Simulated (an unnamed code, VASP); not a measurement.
## CaS (Oldhamite): VASP beside the unnamed code

Aim: how closely do two programs agree when they are given the same cell, functional and k mesh? The cell is taken from a series of VASP runs on this material, whose earlier steps may have relaxed, scaled or displaced it; both programs get it as it stands.

Main program and level: unnamed code; plane waves, with VASP 6.6.1 beside it; relaxation of cell and atoms at PBE and relaxation of cell and atoms at PBEsol with D3(BJ).

## (1) Set-up

Symmetry: Fm-3m, No. 225, cubic system. The conventional cell has a = 5.742 Å, b = 5.742 Å, c = 5.742 Å, α = 90.00°, β = 90.00°, γ = 90.00°. Nearest to Ca lie 6 S at 2.87 Å. Nearest to S lie 6 Ca at 2.87 Å. Farther neighbours and most contacts between anions are not listed.

As a file:

```cif
data_structure
_symmetry_space_group_name_H-M 'P 1'
_symmetry_Int_Tables_number 1
_cell_length_a 4.0604
_cell_length_b 4.0604
_cell_length_c 4.0604
_cell_angle_alpha 60.000
_cell_angle_beta 60.000
_cell_angle_gamma 60.000
_cell_volume 47.34
loop_
_atom_site_label
_atom_site_type_symbol
_atom_site_fract_x
_atom_site_fract_y
_atom_site_fract_z
_atom_site_occupancy
Ca1 Ca 0.00000 0.00000 0.00000 1
S2 S 0.50000 0.50000 0.50000 1
```

## (2) VASP: relaxation of cell and atoms, PBE

The relaxed volume is the usual yardstick between codes: its relative difference is about their pressure difference at one cell divided by the bulk modulus.

Lines of VASP's logs that name or quote its potential files are left out.

Contents of INCAR:

```
SYSTEM = CaS
PREC = Accurate
ENCUT = 450
EDIFF = 1E-06
NELM = 100
ISMEAR = 0
SIGMA = 0.03
LREAL = .FALSE.
ALGO = Normal
GGA = PE
NBANDS = 14
LORBIT = 11
LWAVE = .FALSE.
LCHARG = .FALSE.
KPAR = 4
IBRION = 2
NSW = 50
ISIF = 3
EDIFFG = -0.006
```

Contents of POSCAR:

```
CaS
1.0
    0.0000000000      2.8711503456      2.8711503456
    2.8711503456      0.0000000000      2.8711503456
    2.8711503456      2.8711503456      0.0000000000
Ca S
1 1
Direct
    0.0000000000      0.0000000000      0.0000000000
    0.5000000000      0.5000000000      0.5000000000
```

Contents of KPOINTS:

```
Automatic mesh
0
Gamma
6 6 6
0 0 0
```

The projector-augmented-wave data sets are Ca_sv and S (PBE family, release 64).

Launch:

```console
$ mpirun -np 4 vasp_std
```

Numbers of over 12 decimals in the logs are rounded to 6 here.

The log of the run:

```text
[banner, memory and clock lines left out]
running    4 mpi-ranks, on    1 nodes
 distrk:  each k-point on    1 cores,    4 groups
 distr:  one band on    1 cores,    1 groups

 POSCAR found type information on POSCAR CaS
 POSCAR found :  2 types and       2 ions
 LDA part: xc-table for (Slater+PW92), standard interpolation
 POSCAR, INCAR and KPOINTS ok, starting setup
 FFT: planning ... GRIDC
 FFT: planning ... GRID_SOFT
 FFT: planning ... GRID
 WAVECAR not read
 entering main loop
       N       E                     dE             d eps       ncg     rms          rms(c)
DAV:   1     0.103642793892E+03    0.10364E+03   -0.70961E+03   448   0.953E+02
DAV:   2    -0.577874825285E+01   -0.10942E+03   -0.10368E+03   568   0.254E+02
DAV:   3    -0.103626004552E+02   -0.45839E+01   -0.45457E+01   606   0.492E+01
DAV:   4    -0.106224607255E+02   -0.25986E+00   -0.25981E+00   636   0.103E+01
DAV:   5    -0.106250348172E+02   -0.25741E-02   -0.25739E-02   598   0.119E+00    0.504E+00
DAV:   6    -0.103610434614E+02    0.26399E+00   -0.51312E-01   520   0.355E+00    0.337E+00
DAV:   7    -0.103554070841E+02    0.56364E-02   -0.12009E-01   628   0.213E+00    0.178E+00
DAV:   8    -0.103625101665E+02   -0.71031E-02   -0.20475E-02   484   0.120E+00    0.244E-01
DAV:   9    -0.103622348036E+02    0.27536E-03   -0.12223E-03   562   0.313E-01    0.897E-02
DAV:  10    -0.103625225464E+02   -0.28774E-03   -0.37722E-04   590   0.139E-01    0.277E-02
DAV:  11    -0.103625606968E+02   -0.38150E-04   -0.85069E-05   496   0.809E-02    0.197E-02
DAV:  12    -0.103625600507E+02    0.64610E-06   -0.42910E-06   584   0.145E-02
   1 F= -.10362560E+02 E0= -.10362560E+02  d E =-.103626E+02
 curvature:   0.00 expect dE= 0.000E+00 dE for cont linesearch  0.000E+00
 trial: gam= 0.00000 g(F)=  0.241E-60 g(S)=  0.345E-02 ort = 0.000E+00 (trialstep = 0.100E+01)
 search vector abs. value=  0.345E-02
 bond charge predicted
       N       E                     dE             d eps       ncg     rms          rms(c)
DAV:   1    -0.103859524476E+02   -0.23392E-01   -0.59440E-01   568   0.725E+00    0.102E+00
DAV:   2    -0.103685942213E+02    0.17358E-01   -0.42730E-02   558   0.183E+00    0.451E-01
DAV:   3    -0.103635487009E+02    0.50455E-02   -0.21603E-02   766   0.117E+00    0.231E-01
DAV:   4    -0.103637618434E+02   -0.21314E-03   -0.57982E-04   526   0.233E-01    0.122E-01
DAV:   5    -0.103639897502E+02   -0.22791E-03   -0.50991E-04   704   0.716E-02    0.294E-02
DAV:   6    -0.103639915807E+02   -0.18304E-05   -0.89939E-06   490   0.224E-02    0.194E-02
DAV:   7    -0.103639912267E+02    0.35397E-06   -0.29817E-07   350   0.643E-03
   2 F= -.10363991E+02 E0= -.10363991E+02  d E =-.143118E-02
 trial-energy change:   -0.001431  1 .order   -0.001424   -0.003446    0.000598
 step:   0.8535(harm=  0.8521)  dis= 0.00000  next Energy=   -10.364035 (dE=-0.147E-02)
 bond charge predicted
       N       E                     dE             d eps       ncg     rms          rms(c)
DAV:   1    -0.103645013142E+02   -0.50973E-03   -0.12653E-02   538   0.107E+00    0.144E-01
DAV:   2    -0.103641489881E+02    0.35233E-03   -0.90349E-04   534   0.263E-01    0.650E-02
DAV:   3    -0.103640411788E+02    0.10781E-03   -0.47089E-04   766   0.172E-01    0.332E-02
DAV:   4    -0.103640432869E+02   -0.21081E-05   -0.12715E-05   514   0.344E-02    0.180E-02
DAV:   5    -0.103640418373E+02    0.14496E-05   -0.10401E-05   692   0.102E-02    0.432E-03
DAV:   6    -0.103640417496E+02    0.87713E-07   -0.17962E-07   296   0.329E-03
   3 F= -.10364042E+02 E0= -.10364042E+02  d E =-.148170E-02
 curvature:  -0.43 expect dE=-0.227E-06 dE for cont linesearch -0.227E-06
 trial: gam= 0.00000 g(F)=  0.438E-60 g(S)=  0.532E-06 ort =-0.428E-04 (trialstep = 0.971E+00)
 search vector abs. value=  0.532E-06
 reached required accuracy - stopping structural energy minimisation
```

Hardware: 4 MPI ranks of AMD EPYC 7R43 (Zen 3), shared host.

From OUTCAR (step 2):

```text
ion  position               nearest neighbor table
   1  0.000  0.000  0.000-   2 2.87   2 2.87   2 2.87   2 2.87   2 2.87   2 2.87
   2  0.500  0.500  0.500-   1 2.87   1 2.87   1 2.87   1 2.87   1 2.87   1 2.87

  LATTYP: Found a face centered cubic cell.
 ALAT       =     5.7423006912

 Subroutine GETGRP returns: Found 48 space group operations
 (whereof 48 operations were pure point group operations)

The static configuration has the point symmetry O_h .

 Found     16 irreducible k-points:

   k-points           NKPTS =     16   k-points in BZ     NKDIM =     16   number of bands    NBANDS=     14

   dimension x,y,z NGX =    28 NGY =   28 NGZ =   28
   dimension x,y,z NGXF=    56 NGYF=   56 NGZF=   56

   ENCUT  =  450.0 eV  33.07 Ry    5.75 a.u.   7.02  7.02  7.02*2*pi/ulx,y,z

   NELECT =      16.0000    total number of electrons

 k-points in reciprocal lattice and weights: Automatic mesh
   0.00000000  0.00000000  0.00000000       0.005
   0.16666667  0.00000000  0.00000000       0.037
   0.33333333  0.00000000  0.00000000       0.037
   0.50000000  0.00000000  0.00000000       0.019
   0.16666667  0.16666667  0.00000000       0.028
   0.33333333  0.16666667  0.00000000       0.111
   0.50000000  0.16666667  0.00000000       0.111
  -0.33333333  0.16666667  0.00000000       0.111
  -0.16666667  0.16666667  0.00000000       0.056
[...]
-0.33333333  0.33333333  0.16666667       0.111
  -0.33333333  0.50000000  0.16666667       0.056

 average (electrostatic) potential at core
       1 -45.4504       2 -86.8606

 E-fermi :   2.8162

 k-point     1 :       0.0000    0.0000    0.0000
  band No.  band energies     occupation
    ...
      4     -17.5673      2.00000
      5      -8.6396      2.00000
      6       2.6495      2.00000
      7       2.6495      2.00000
      8       2.6495      2.00000
      9       6.7258      0.00000
     10       6.8136      0.00000
     11       6.8136      0.00000
     12       6.8136      0.00000
     13       7.3991      0.00000
    ...

 k-point     2 :       0.1667    0.0000    0.0000
  band No.  band energies     occupation
    ...
      4     -17.5705      2.00000
      5      -8.4592      2.00000
      6       1.6176      2.00000
      7       2.2906      2.00000
      8       2.2906      2.00000
      9       6.8127      0.00000
     10       7.1966      0.00000
     11       7.1966      0.00000
     12       7.9554      0.00000
     13       8.0856      0.00000
    ...

 k-point     3 :       0.3333    0.0000    0.0000
  band No.  band energies     occupation
    ...
      4     -17.5769      2.00000
      5      -8.0682      2.00000
      6       0.1907      2.00000
      7       1.7407      2.00000
      8       1.7407      2.00000
      9       7.1719      0.00000
     10       8.1098      0.00000
     11       8.1098      0.00000
     12       9.2530      0.00000
     13       9.5689      0.00000
    ...

  Total        0.0027121      0.0027121      0.0027121      0.0000000     -0.0000000      0.0000000
  in kB        0.0930419      0.0930419      0.0930419      0.0000000     -0.0000000      0.0000000
  external PRESSURE =       0.0930419 kB  Pullay stress =       0.0000000 kB

  energy-cutoff  :      450.00
  volume of cell :       46.70
      direct lattice vectors                 reciprocal lattice vectors
     0.000000000  2.858252704  2.858252704    -0.174932048  0.174932048  0.174932048
     2.858252704  0.000000000  2.858252704     0.174932048 -0.174932048  0.174932048
     2.858252704  2.858252704 -0.000000000     0.174932048  0.174932048 -0.174932048

 POSITION                                       TOTAL-FORCE (eV/Angst)
 -----------------------------------------------------------------------------------
      0.00000      0.00000     -0.00000         0.000000     -0.000000     -0.000000
      2.85825      2.85825      2.85825         0.000000      0.000000      0.000000
 -----------------------------------------------------------------------------------
    total drift:                                0.000000      0.000000      0.000000

  FREE ENERGIE OF THE ION-ELECTRON SYSTEM (eV)
  ---------------------------------------------------
  free  energy   TOTEN  =       -10.3640417496 eV

  energy  without entropy=      -10.3640417496  energy(sigma->0) =      -10.36404175

 reached required accuracy - stopping structural energy minimisation

 total charge
# of ion       s       p       d       tot
------------------------------------------
    1        2.032   5.856   0.237   8.124
    2        1.314   2.471   0.000   3.785
--------------------------------------------------
tot          3.345   8.327   0.237  11.909

[... 3 further parts left out ...]
```

CONTCAR:

```
CaS
   1.00000000000000
     0.0000000000000000    2.8582527037625609    2.8582527037625609
     2.8582527037625609    0.0000000000000000    2.8582527037625609
     2.8582527037625609    2.8582527037625609   -0.0000000000000000
  Ca              S
     1     1
Direct
     0.0000000000000000    0.0000000000000000    0.0000000000000000
     0.5000000000000000    0.5000000000000000    0.5000000000000000
```

## (3) the unnamed code: relaxation of cell and atoms, PBE

The unnamed code runs on its default PAW (the set named soft_2) files.

The same cell, functional, mesh and smearing now go to the unnamed code, which takes its cutoff from its data sets.

Contents of input.yaml:

```yaml
crystal:
  lattice:
    - [0.0, 2.8711503456, 2.8711503456]
    - [2.8711503456, 0.0, 2.8711503456]
    - [2.8711503456, 2.8711503456, 0.0]
  atoms:
    - { symbol: Ca, position: [0.0, 0.0, 0.0] }
    - { symbol: S, position: [0.5, 0.5, 0.5] }
hamiltonian:
  xc: pbe
  pseudopotentials: { kind: paw }
kpoints:
  mp_grid: { grid: [6, 6, 6] }
scf:
  occupations: { method: gaussian, width: 0.03 }
relax:
  f_tol: 0.01
  max_steps: 60
  cell: { stress_tol: 0.05 }
output:
  forces: true
  stress: true
```

Launch:

```console
$ dft run input.yaml --threads 4 --pin off --max-ram 9216MiB --backend cpu --events-out ev --progress --plain --runs-dir out
```

The log of the run:

```text
Engine: dft, aarch64-unknown-linux-gnu
Pseudopotentials: kind: paw
Pseudopotential: Ca, paw, valence charge 10, recommended cutoff 420 eV (normal), Ca.paw
Pseudopotential: S, paw, valence charge 6, recommended cutoff 420 eV (normal), S.paw
Functional definition: PBE
  parameter kappa = 0.804
  parameter beta = 0.066725
  exchange = pbe_x(kappa = kappa, mu = beta*pi^2/3)
  correlation = pbe_c(beta = beta)
Crystal: 2 atoms, lattice volume = 47.337 Å³
Basis set: ecut = 420 eV, 941 PW (Γ), exchange–correlation on 60×60×60 points (8 copies of the dense FFT grid, shifted against one another)
Bands: 12, of which v1, the nominal top of the filled ones, is band 8 counted from 1 (7 counted from 0)
Symmetry: 48 space group operations
Space group: Fm-3m (ITA 225), of the structure as read, at distance tolerance 3.6e-5 Å
k-points: 16 of 216
Non-local potential: Ca, projectors of the file, l = 0: 3, l = 1: 2, l = 2: 2
Non-local potential: S, projectors of the file, l = 0: 2, l = 1: 2, l = 2: 2
PAW form: soft (Blöchl's): semilocal exchange-correlation on the pseudo side does not see the compensation charge
PAW one-centre angular grid: Ca, 110 points (default); XC on 64 Gauss nodes
PAW one-centre angular grid: S, 110 points (default); XC on 64 Gauss nodes
Initial density: superposition of atomic densities (neutral atoms: chi_scale 0, normalization atom), corrected by the library's trained network
Initial wavefunctions: pseudopotential atomic-orbital guess
Functional: x = pbe(κ = 0.804, μ = 0.219515), c = pbe(β = 0.066725)
SCF iter   1: F=—  HF=-2723.259507 eV  |F-HF|=—  |Δ(HF+E_count)|=         —  Δρ=3.77e-4  dr2=4.77e-5  ethr=1.77e-3  ⟨swp⟩=6.6  Hψ=1320  notcnv=0
preconditioner: auto → none  [insulator: Δε(μ)=2.409 eV  Ē_g=9.155 eV  σ=0.030 eV  W_gap=1.00  n_scr=14 (ndim 8)  ℏωp=15.3 eV  f_vac=0.000  D(μ)=0.00/eV (n_scr^D=0)  ε∞_Penn≈3.8]
SCF iter   2: F=—  HF=-2723.259526 eV  |F-HF|=—  |Δ(HF+E_count)|=   1.97e-5  Δρ=3.02e-4  dr2=7.18e-5  ethr=2.98e-7  ⟨swp⟩=3.1  Hψ=493  notcnv=0
SCF iter   3: F=—  HF=-2723.259523 eV  |F-HF|=—  |Δ(HF+E_count)|=   3.66e-6  Δρ=8.90e-5  dr2=1.49e-6  ethr=2.98e-7  ⟨swp⟩=2.2  Hψ=271  notcnv=0
SCF iter   4: F=—  HF=-2723.259533 eV  |F-HF|=—  |Δ(HF+E_count)|=   9.93e-6  Δρ=4.39e-5  dr2=5.21e-7  ethr=9.28e-9  ⟨swp⟩=2.1  Hψ=289  notcnv=0
iter 5 did not close the SCF: its close was put off for the readings that it lacked (scf_convergence_deferred on its scf_iter line)
SCF iter   5: F=-2723.259535 eV  HF=-2723.259535 eV  |F-HF|=4.97e-8  |Δ(HF+E_count)|=   2.49e-6  Δρ=1.12e-5  dr2=8.63e-8  ethr=3.26e-9  ⟨swp⟩=2.8  Hψ=317  notcnv=0
SCF iter   6: F=-2723.259535 eV  HF=-2723.259535 eV  |F-HF|=6.80e-9  |Δ(HF+E_count)|=   1.28e-9  Δρ=3.83e-6  dr2=1.01e-8  ethr=5.40e-10  ⟨swp⟩=2.5  Hψ=632  notcnv=0
SCF 1 converged in 6 iterations: F = -2723.259535 eV  dr2 = 1.01e-8
  greatest PAW one-centre occupation: 0.995 electrons in one spin orbital (limit 2), on the Ca atom at site 0 (counted from 0), in its partial waves of l = 0
relax step   1: F+E_penalty+E_count = -2723.25953525 eV  Δ(F+E_penalty+E_count) = +0.000e0 eV  max|allowed force component| = 9.729e-30 eV/Å  Δτ_max = 0.0000 Å  P = -0.876 GPa  Ω = 47.337 Å³  (6 SCF iters, dr2 threshold 1.00e-7 eV, accepted)
[...]
relax step   2: F+E_penalty+E_count = -2723.26117085 eV  Δ(F+E_penalty+E_count) = -1.636e-3 eV  max|allowed force component| = 9.466e-30 eV/Å  Δτ_max = 0.0000 Å  P = +0.433 GPa  Ω = 46.244 Å³  energy of the carried Pulay correction = +3.632e-5 eV  (5 SCF iters, dr2 threshold 2.00e-7 eV, accepted)
[...]
relax step   3: F+E_penalty+E_count = -2723.26162466 eV  Δ(F+E_penalty+E_count) = -4.538e-4 eV  max|allowed force component| = 8.546e-31 eV/Å  Δτ_max = 0.0000 Å  P = -0.011 GPa  Ω = 46.600 Å³  energy of the carried Pulay correction = +2.439e-5 eV  (4 SCF iters, dr2 threshold 2.00e-7 eV, accepted)
[...]
relax step   4: F+E_penalty+E_count = -2723.26160326 eV  Δ(F+E_penalty+E_count) = +2.140e-5 eV  max|allowed force component| = 1.939e-30 eV/Å  Δτ_max = 0.0000 Å  P = -0.011 GPa  Ω = 46.600 Å³  stress off target by 1.10e-2 GPa  SCF on the basis re-selected at this cell (its energy is not comparable with the rows above)  (5 SCF iters)
basis re-selected at this cell: Δ(F+E_penalty+E_count) = +2.140e-5 eV, ΔP = -0.000 GPa vs the last step (what re-selecting the basis moved, of the pressure what is left beyond the Pulay correction that the steps carried, after the strain that the cell walked since its last selection, with what the two solves' SCF thresholds leave and, on support functions, any second-order correction that the steps lacked; it is no measure of the basis error at this ecutwfc). The dense FFT grid was sized anew with the basis: this SCF ran on 27×27×27 points, the steps before it on 30×30×30, so part of this shift can come from that change (see relax.cell in the input reference). [rest of the remark cut]
SCF converged after 5 iterations
Free energy (F): -2723.261603 eV
Harris-Foulkes:  -2723.261603 eV  (|F-HF|=3.18e-12)
Internal energy: -2723.261603 eV  (E = F + TS)
E sigma→0 (E₀):  -2723.261603 eV
Fermi energy:    7.066435 eV
--- Per-component energies (eV) ---
  E_band       = -136.237274
  E_kinetic    = 386.286259
  E_local      = -827.724350  (includes V_loc(G=0)·N_el)
  E_nonlocal   = 91.642679
  E_hartree    = 271.861160
  E_xc         = -235.946801
  E_vxc        = -260.719448  (∫ρ·V_xc dr)
  E_paw        = -1458.653399  (= ΣΔE_a)
  E_vpaw       = -69.444718  (= ΣTr[D̂ρ^β])
  E_aug_tail   = -0.000004  (compensation charges beyond the density's cutoff)
  E_ewald      = -950.727147
  E_smearing   = -0.000000  (= −TS)
  E_closure    = 0.000000  (closes the sum)
  Σ components = -2723.261603   (vs F -2723.261603, Δ=0.00e0)
--- Forces (eV/Å), atoms counted from 1 ---
  atom   1  Ca    -0.00000000     0.00000000     0.00000000
  atom   2  S      0.00000000    -0.00000000     0.00000000
  max |Σ_I F_I| component: 2.96e-30 eV/Å
--- Stress (GPa, compression-positive) ---
       -0.011046      -0.000000      -0.000000
       -0.000000      -0.011046      -0.000000
       -0.000000      -0.000000      -0.011046
  P = ⅓ Tr σ = -0.0110 GPa (-0.110 kbar)
--- Relaxed structure (3 steps of the walk, 3 accepted, 1 SCFs on fresh bases) ---
  F+E_penalty+E_count = -2723.26160326 eV   max|allowed force component| = 1.939e-30 eV/Å   (the final SCF, on the basis selected at the relaxed cell)
  cell:  # Å, volume = 46.6000 Å³
    - [0, 2.856178, 2.856178]
    - [2.856178, 0, 2.856178]
    - [2.856178, 2.856178, 0]
  atoms:
    - { symbol: Ca, position: [0, 0, 0] }
    - { symbol: S, position: [0.5, 0.5, 0.5] }
```

It took 0.81 s on 4 threads of Arm Neoverse V2, shared host; peak memory 0.29 GiB.

## (4) Comparison

Known differences besides the potentials themselves: both relaxations stop at a tolerance, which leaves soft axes loose, and VASP keeps its plane-wave basis; the cutoff is 420 eV in the unnamed code and 450 eV in VASP; VASP leaves aspherical gradient terms in its spheres out (LASPH is not set), the unnamed code keeps them; the unnamed code adds a Pulay correction to the stress that steers its cell, VASP none. Total energies have different zeros and are not compared.

Both answers:

```tsv
quantity	unnamed code	VASP	difference
volume (Å³)	46.60	46.70	-0.22 %
edge a after relaxation, in the typed setting (Å)	4.039	4.042	-0.07 %
```

The walks stopped with -0.01 GPa left in the unnamed code and 0.01 GPa in VASP; each walk ends within a tolerance, so the volume difference is uncertain by about these residues over the bulk modulus, most in soft cells.

[end of part 1 of 2]

[Lines on the potential files, build, host, timing and source positions are cut from VASP's logs without a mark.]

[Logs are printed without paths, hosts, clocks, repeated set-up lines and the standing remarks that a program may print on its own settings, such as how far it seeks lower states.]

[Hosts, paths, dates, database ids (printed as entryN), source tags and the programs' standing remarks are cut or masked in the printed files.]
